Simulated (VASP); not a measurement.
# VCo (Pm-3m) in VASP: notebook

VCo is run at these levels: PBEsol; tasks: single point, relaxation of cell and atoms.

Everything below comes from runs of VASP 6.6.1. Logs are shortened: lines on timing, memory, paths and dates and some standing lists are left out, and cuts for length are marked.

## (1) The cell of the first run

Symmetry: Pm-3m, No. 221, cubic system. The conventional cell has a = 2.858 Å, b = 2.858 Å, c = 2.858 Å, α = 90.00°, β = 90.00°, γ = 90.00°. Within 3.3 Å of V (site symmetry m-3m) lie 8 Co at 2.48 Å and 6 V at 2.86 Å. Within 3.3 Å of Co (site symmetry m-3m) lie 8 V at 2.48 Å and 6 Co at 2.86 Å.

## (2) Single point, PBEsol, collinear spin, ferromagnetic start

INCAR

```
SYSTEM = VCo
  PREC = Accurate
  ENCUT = 520
  EDIFF = 1E-6
  ISMEAR = -1
  SIGMA = 0.05
  LREAL = .False.
  LASPH = .True.
  NELM = 150
  ALGO = Normal
  ISIF = 2
  LWAVE = .False.
  LCHARG = .True.
  ISPIN = 2
  MAGMOM = 1 2.5
  LORBIT = 11
  LMAXMIX = 4
  GGA = PS
  LELF = .True.
  LVHAR = .True.
  NBANDS = 22
```

KPOINTS

```
Automatic mesh
0
Gamma
  13 13 13
  0 0 0
```

POSCAR

```
VCo
1.0
    2.8582047312      0.0000000000      0.0000000000
    0.0000000000      2.8582047312      0.0000000000
    0.0000000000      0.0000000000      2.8582047312
V Co
1 1
Direct
    0.0000000000      0.0000000000      0.0000000000
    0.5000000000      0.5000000000      0.5000000000
```

Potentials or basis: VASP PAW PBE potentials, release 64 (V_sv, Co).

Launch:

```sh
cat potpaw_PBE.64/V_sv/POTCAR potpaw_PBE.64/Co/POTCAR > POTCAR
mpirun -np 1 vasp_std > vasp.out
```

OUTCAR:

```text
SYSTEM = VCo
   PREC = Accurate
   ENCUT = 520
   EDIFF = 1E-6
   ISMEAR = -1
   LREAL = .False.
   LASPH = .True.
   NELM = 150
   ISIF = 2
   ISPIN = 2
   LORBIT = 11
   GGA = PS

 ion  position               nearest neighbor table
   1  0.000  0.000  0.000-   2 2.48   2 2.48   2 2.48   2 2.48   2 2.48   2 2.48   2 2.48   2 2.48

   2  0.500  0.500  0.500-   1 2.48   1 2.48   1 2.48   1 2.48   1 2.48   1 2.48   1 2.48   1 2.48

  LATTYP: Found a simple cubic cell.
 ALAT       =     2.8582047312

  Lattice vectors:

 A1 = (   2.8582047312,   0.0000000000,   0.0000000000)
 A2 = (   0.0000000000,   2.8582047312,   0.0000000000)
 A3 = (   0.0000000000,   0.0000000000,   2.8582047312)

Analysis of symmetry for initial positions (statically):
=====================================================================
 Subroutine PRICEL returns:
 Original cell was already a primitive cell.

 Routine SETGRP: Setting up the symmetry group for a
 simple cubic supercell.

 Subroutine GETGRP returns: Found 48 space group operations
 (whereof 48 operations were pure point group operations)
 out of a pool of 48 trial point group operations.

The static configuration has the point symmetry O_h .

Analysis of symmetry for dynamics (positions and initial velocities):
=====================================================================
 Subroutine PRICEL returns:
 Original cell was already a primitive cell.

 Routine SETGRP: Setting up the symmetry group for a
 simple cubic supercell.

 Subroutine GETGRP returns: Found 48 space group operations
 (whereof 48 operations were pure point group operations)
 out of a pool of 48 trial point group operations.

The dynamic configuration has the point symmetry O_h .

Analysis of structural, dynamic, and magnetic symmetry:
=====================================================================
 Subroutine PRICEL returns:
 Original cell was already a primitive cell.

 Routine SETGRP: Setting up the symmetry group for a
 simple cubic supercell.

 Subroutine GETGRP returns: Found 48 space group operations
 (whereof 48 operations were pure point group operations)
 out of a pool of 48 trial point group operations.

The overall configuration has the point symmetry O_h .

 Subroutine INISYM returns: Found 48 space group operations
 (whereof 48 operations are pure point group operations),
 and found     1 'primitive' translations

----------------------------------------------------------------------------------------

                                     Primitive cell

  volume of cell :      23.3496

  direct lattice vectors                    reciprocal lattice vectors
     2.858204731  0.000000000  0.000000000     0.349869969  0.000000000  0.000000000
     0.000000000  2.858204731  0.000000000     0.000000000  0.349869969  0.000000000
     0.000000000  0.000000000  2.858204731     0.000000000  0.000000000  0.349869969

  length of vectors
     2.858204731  2.858204731  2.858204731     0.349869969  0.349869969  0.349869969

  position of ions in fractional coordinates (direct lattice)
     0.000000000  0.000000000  0.000000000
     0.500000000  0.500000000  0.500000000

  ion indices of the primitive-cell ions
   primitive index   ion index
                 1           1
                 2           2

----------------------------------------------------------------------------------------

 KPOINTS: Automatic mesh

Automatic generation of k-mesh.
 Grid dimensions read from file:
 generate k-points for:   13   13   13

 Generating k-lattice:

  Cartesian coordinates                     Fractional coordinates (reciprocal lattice)
     0.026913075  0.000000000  0.000000000     0.076923077  0.000000000  0.000000000
     0.000000000  0.026913075  0.000000000     0.000000000  0.076923077  0.000000000
     0.000000000  0.000000000  0.026913075     0.000000000  0.000000000  0.076923077

  Length of vectors
     0.026913075  0.026913075  0.026913075

  Shift w.r.t. Gamma in fractional coordinates (k-lattice)
     0.000000000  0.000000000  0.000000000

 Subroutine IBZKPT returns following result:
 ===========================================

 Found     84 irreducible k-points:

 Following reciprocal coordinates:
            Coordinates               Weight
  0.000000  0.000000  0.000000      1.000000
  0.076923  0.000000  0.000000      6.000000
  0.153846  0.000000  0.000000      6.000000
  0.230769  0.000000  0.000000      6.000000
  0.307692  0.000000  0.000000      6.000000
  0.384615  0.000000  0.000000      6.000000
[... 16 lines left out ...]
  0.307692  0.307692  0.000000     12.000000
  0.384615  0.307692  0.000000     24.000000
 [... further k-points ...]
   k-points           NKPTS =     84   k-points in BZ     NKDIM =     84   number of bands    NBANDS=     22
   number of dos      NEDOS =    301   number of ions     NIONS =      2
   total plane-waves  NPLWV =  13824
   dimension x,y,z NGX =    24 NGY =   24 NGZ =   24
   dimension x,y,z NGXF=    48 NGYF=   48 NGZF=   48
   ions per type =               1   1
   NGX,Y,Z   is equivalent  to a cutoff of  13.96, 13.96, 13.96 a.u.
   NGXF,Y,Z  is equivalent  to a cutoff of  27.92, 27.92, 27.92 a.u.
 SYSTEM =  VCo
   PREC   = accura    normal or accurate (medium, high low for compatibility)
   ISTART =      0    job   : 0-new  1-cont  2-samecut
   ICHARG =      2    charge: 1-file 2-atom 10-const
   ISPIN  =      2    spin polarized calculation?
   LNONCOLLINEAR =      F non collinear calculations
   LSORBIT =      F    spin-orbit coupling
   LASPH  =      T    aspherical Exc in radial PAW
   ENCUT  =  520.0 eV  38.22 Ry    6.18 a.u.   5.31  5.31  5.31*2*pi/ulx,y,z
   NELM   =    150;   NELMIN=  2; NELMDL= -5     # of ELM steps
   EDIFF  = 0.1E-05   stopping-criterion for ELM
   LREAL  =      F    real-space projection
   EDIFFG = 0.1E-04   stopping-criterion for IOM
   NSW    =      0    number of steps for IOM
   IBRION =     -1    ionic relax: 0-MD 1-quasi-New 2-CG
   NFREE  =      0    steps in history (QN), initial steepest desc. (CG)
   ISIF   =      2    stress and relaxation
   ISYM   =      2    0-nonsym 1-usesym 2-fastsym
   POTIM  = 0.5000    time-step for ionic-motion
   TEBEG  =    0.0;   TEEND  =   0.0 temperature during run
   PSTRESS=    0.0 pullay stress
   NELECT =      22.0000    total number of electrons
   NUPDOWN=      -1.0000    fix difference up-down
   EMIN   =  10.00;   EMAX   =-10.00  energy-range for DOS
   EFERMI =   0.00;   METHOD = LEGACY
   ISMEAR =    -1;   SIGMA  =   0.05  broadening in eV -4-tet -1-fermi 0-gaus
   EFERMI_NEDOS =   21; number of points for ismear=-14 and -15
   IALGO  =     38    algorithm
   IMIX   =      4    mixing-type and parameters
     AMIX     =   0.40;   BMIX     =  1.00
     AMIX_MAG =   1.60;   BMIX_MAG =  1.00
  volume/ion in A,a.u.               =      11.67        78.79
  Fermi-wavevector in a.u.,A,eV,Ry     =   1.604929  3.032875 35.045831  2.575796
  Thomas-Fermi vector in A             =   2.701356
   LORBIT       =     11    0 simple, 1 ext, 2 COOP (PROOUT), +10 PAW based schemes
   GGA     = PS    functional components
   LHFCALC =     F    Hartree Fock is set to
   AEXX    =    0.0000 exact exchange contribution
   IVDW    =     0    specifies the selected vdW correction
   LEPSILON=     F    determine dielectric tensor
   LRPA    =     F    only Hartree local field effects (RPA)
 spin polarized calculation
  energy-cutoff  :      520.00
  volume of cell :       23.35
 maximum number of plane-waves:       647
 NGX is ok and might be reduce to    24
   NGX = 11   NGY = 11   NGZ = 11

 number of electron      21.9999986 magnetization       1.8243842

 Free energy of the ion-electron system (eV)
  ---------------------------------------------------
  ext. energy  EPLUGINS =         0.00000000
  ---------------------------------------------------
  free energy    TOTEN  =       -17.53088329 eV

  energy without entropy =      -17.51297810  energy(sigma->0) =      -17.52193069

 E-fermi :  10.8076     XC(G=0): -13.5358

 val. band max:       10.8015334906   @ k =   0.4615   0.1538   0.0769
 cond. band min:      10.8078165847   @ k =   0.3077   0.0000   0.0000
 fundamental gap:      0.0062830941
 Fermi energy:        10.8075662933

 spin component 1

 k-point     1 :       0.0000    0.0000    0.0000
  band No.  band energies     occupation
      1     -53.6376      1.00000
      2     -27.4509      1.00000
      3     -27.4509      1.00000
      4     -27.4509      1.00000
      5       2.3747      1.00000
      6       5.8924      1.00000
[... 14 lines left out ...]
     21      32.1001      0.00000
     22      33.4115      0.00000
[... 552 lines left out ...]
  band No.  band energies     occupation
      1     -53.5927      1.00000
      2     -27.6663      1.00000
      3     -27.6080      1.00000
      4     -27.4174      1.00000
      5       5.6468      1.00000
      6       6.4311      1.00000
[... 14 lines left out ...]
     21      29.0474      0.00000
     22      31.9853      0.00000

 [... further k-points ...]

 spin component 2

 k-point     1 :       0.0000    0.0000    0.0000
  band No.  band energies     occupation
      1     -53.0099      1.00000
      2     -26.8309      1.00000
      3     -26.8309      1.00000
      4     -26.8309      1.00000
      5       2.5819      1.00000
      6       6.8698      1.00000
[... 14 lines left out ...]
     21      32.6550      0.00000
     22      33.5117      0.00000
[... 552 lines left out ...]
  band No.  band energies     occupation
      1     -52.9643      1.00000
      2     -27.0502      1.00000
      3     -26.9907      1.00000
      4     -26.7964      1.00000
      5       6.0899      1.00000
      6       7.1016      1.00000
[... 14 lines left out ...]
     21      29.2790      0.00000
     22      32.2978      0.00000

 [... further k-points ...]

------------------------ aborting loop because EDIFF is reached ----------------------------------------

  FORCE on cell =-STRESS in cart. coord.  units (eV):
  Direction    XX          YY          ZZ          XY          YZ          ZX
  --------------------------------------------------------------------------------------
  -------------------------------------------------------------------------------------
  Total       -0.0473592     -0.0473592     -0.0473592      0.0000000      0.0000000     -0.0000000
  in kB       -3.2496401     -3.2496401     -3.2496401      0.0000000      0.0000000     -0.0000000
  external PRESSURE =      -3.2496401 kB  Pullay stress =       0.0000000 kB

 VOLUME and BASIS-vectors are now :
 -----------------------------------------------------------------------------
  energy-cutoff  :      520.00
  volume of cell :       23.35
      direct lattice vectors                 reciprocal lattice vectors
     2.858204731  0.000000000  0.000000000     0.349869969  0.000000000  0.000000000
     0.000000000  2.858204731  0.000000000     0.000000000  0.349869969  0.000000000
     0.000000000  0.000000000  2.858204731     0.000000000  0.000000000  0.349869969

 POSITION                                       TOTAL-FORCE (eV/Angst)
 -----------------------------------------------------------------------------------
      0.00000      0.00000      0.00000         0.000000      0.000000      0.000000
      1.42910      1.42910      1.42910         0.000000      0.000000      0.000000
 -----------------------------------------------------------------------------------
    total drift:                                0.000000      0.000000     -0.000000

  FREE ENERGIE OF THE ION-ELECTRON SYSTEM (eV)
  ---------------------------------------------------
  free  energy   TOTEN  =       -17.5308832907 eV

  energy  without entropy=      -17.5129780961  energy(sigma->0) =      -17.52193069

 total charge

# of ion       s       p       d       tot
------------------------------------------
    1        2.333   6.266   3.030  11.629
    2        0.550   0.557   7.310   8.417
--------------------------------------------------
tot          2.883   6.823  10.341  20.047

 magnetization (x)

# of ion       s       p       d       tot
------------------------------------------
    1        0.001  -0.003   0.621   0.618
    2        0.021   0.010   1.144   1.174
--------------------------------------------------
tot          0.021   0.006   1.765   1.792
```

Run time: 58 s. Hardware: 1 thread of Intel Xeon Platinum 8488C (Sapphire Rapids), shared host; peak memory 0.2 GiB.

What came out:

```yaml
Free_energy: -17.5309 eV
Pressure: -0.3 GPa
Net_moment: 1.82 μB per cell
Site_moments: V +0.62; Co +1.17 μB
Valence_electrons_inside_the_program's_atomic_spheres: V 11.63; Co 8.42
```

Levels at points of the mesh, in eV from the Fermi level:
Spin up:
| k point | band 9 | band 10 | band 11 | band 12 | band 13 | band 14 | band 15 | band 16 |
| --- | --- | --- | --- | --- | --- | --- | --- | --- |
| (0.00, 0.00, 0.00) | -2.19 | -2.19 | -0.13 | -0.13 | 1.89 | 1.89 | 1.89 | 9.66 |
Spin down:
```
           k point  band 6  band 7  band 8  band 9  band 10  band 11  band 12  band 13  band 14  band 15
(0.00, 0.00, 0.00)   -3.94   -3.94   -1.42   -1.42    -1.42     1.04     1.04     2.50     2.50     2.50
```

Caveat: the PAW data sets were made with another functional, which shifts forces and pressure a little.

## (3) Relaxation of cell and atoms, PBEsol, collinear spin, ferromagnetic start

This run uses another cell than the first one, of 12.07 Å³/atom.

INCAR

```
SYSTEM = VCo
ALGO = Normal
EDIFF = 1E-7
EDIFFG = -0.01
ENCUT = 600
GGA = PS
IBRION = 2
ISIF = 3
ISMEAR = -1
ISPIN = 2
LASPH = .TRUE.
LCHARG = .FALSE.
LMAXMIX = 4
LORBIT = 11
LREAL = .FALSE.
LWAVE = .FALSE.
MAGMOM = 1 2.5
NELM = 150
NSW = 80
PREC = Accurate
SIGMA = 0.05
```

KPOINTS

```
k-points
0
G
  13 13 13
  0 0 0
```

POSCAR

```
VCo
1.0
    2.8904277000      0.0000000000      0.0000000000
    0.0000000000      2.8904277000      0.0000000000
    0.0000000000      0.0000000000      2.8904277000
V Co
1 1
Direct
    0.0000000000      0.0000000000      0.0000000000
    0.5000000000      0.5000000000      0.5000000000
```

Potentials or basis: VASP PAW PBE potentials, release 64 (V_sv, Co).

Launch:

```sh
cat potpaw_PBE.64/V_sv/POTCAR potpaw_PBE.64/Co/POTCAR > POTCAR
mpirun -np 1 vasp_std > vasp.out
```

It took 2 min on 1 thread of Intel Xeon Platinum 8488C (Sapphire Rapids), shared host; peak memory 0.21 GiB.

The run converged. Its results:

```
Free energy                                           : -17.5313 eV
Relaxed volume                                        : 11.66 Å³/atom
Relaxed cell                                          : a = 2.857 Å, b = 2.857 Å, c = 2.857 Å, α = 90.00°, β = 90.00°, γ = 90.00°
Space group after relaxing (to 0.1 Å)                 : Pm-3m (No. 221)
Energy gained by relaxing                             : 10.1 meV/atom
Ionic steps                                           : 3
Pressure after relaxing                               : -0.1 GPa
Net moment                                            : 1.82 μB per cell
Site moments                                          : V +0.62; Co +1.17 μB
Valence electrons inside the program's atomic spheres : V 11.63; Co 8.42
```

The path:
```tsv
step	energy change (eV)	largest force (eV/Å)	pressure (GPa)	volume (Å³)
1	0.0000	0.0000	-7.42	24.15
2	0.0168	0.0000	11.61	22.25
3	-0.0201	0.0000	-0.08	23.32
```

Final structure:
```yaml
crystal:
  lattice:
    - [2.85681, 0.00000, 0.00000]
    - [0.00000, 2.85681, 0.00000]
    - [0.00000, 0.00000, 2.85681]
  atoms:
    - { symbol: V, position: [0.00000, 0.00000, 0.00000] }
    - { symbol: Co, position: [0.50000, 0.50000, 0.50000] }
```

Levels at points of the mesh, in eV from the Fermi level:
Spin up:
```tsv
k point	band 9	band 10	band 11	band 12	band 13	band 14	band 15	band 16
(0.00, 0.00, 0.00)	-2.19	-2.19	-0.13	-0.13	1.89	1.89	1.89	9.67
```
Spin down:
| k point | band 8 | band 9 | band 10 | band 11 | band 12 | band 13 |
| --- | --- | --- | --- | --- | --- | --- |
| (0.00, 0.00, 0.00) | -1.42 | -1.42 | -1.42 | 1.04 | 1.04 | 2.50 |

Caveat: the PAW data sets were made with another functional, which shifts forces and pressure a little.
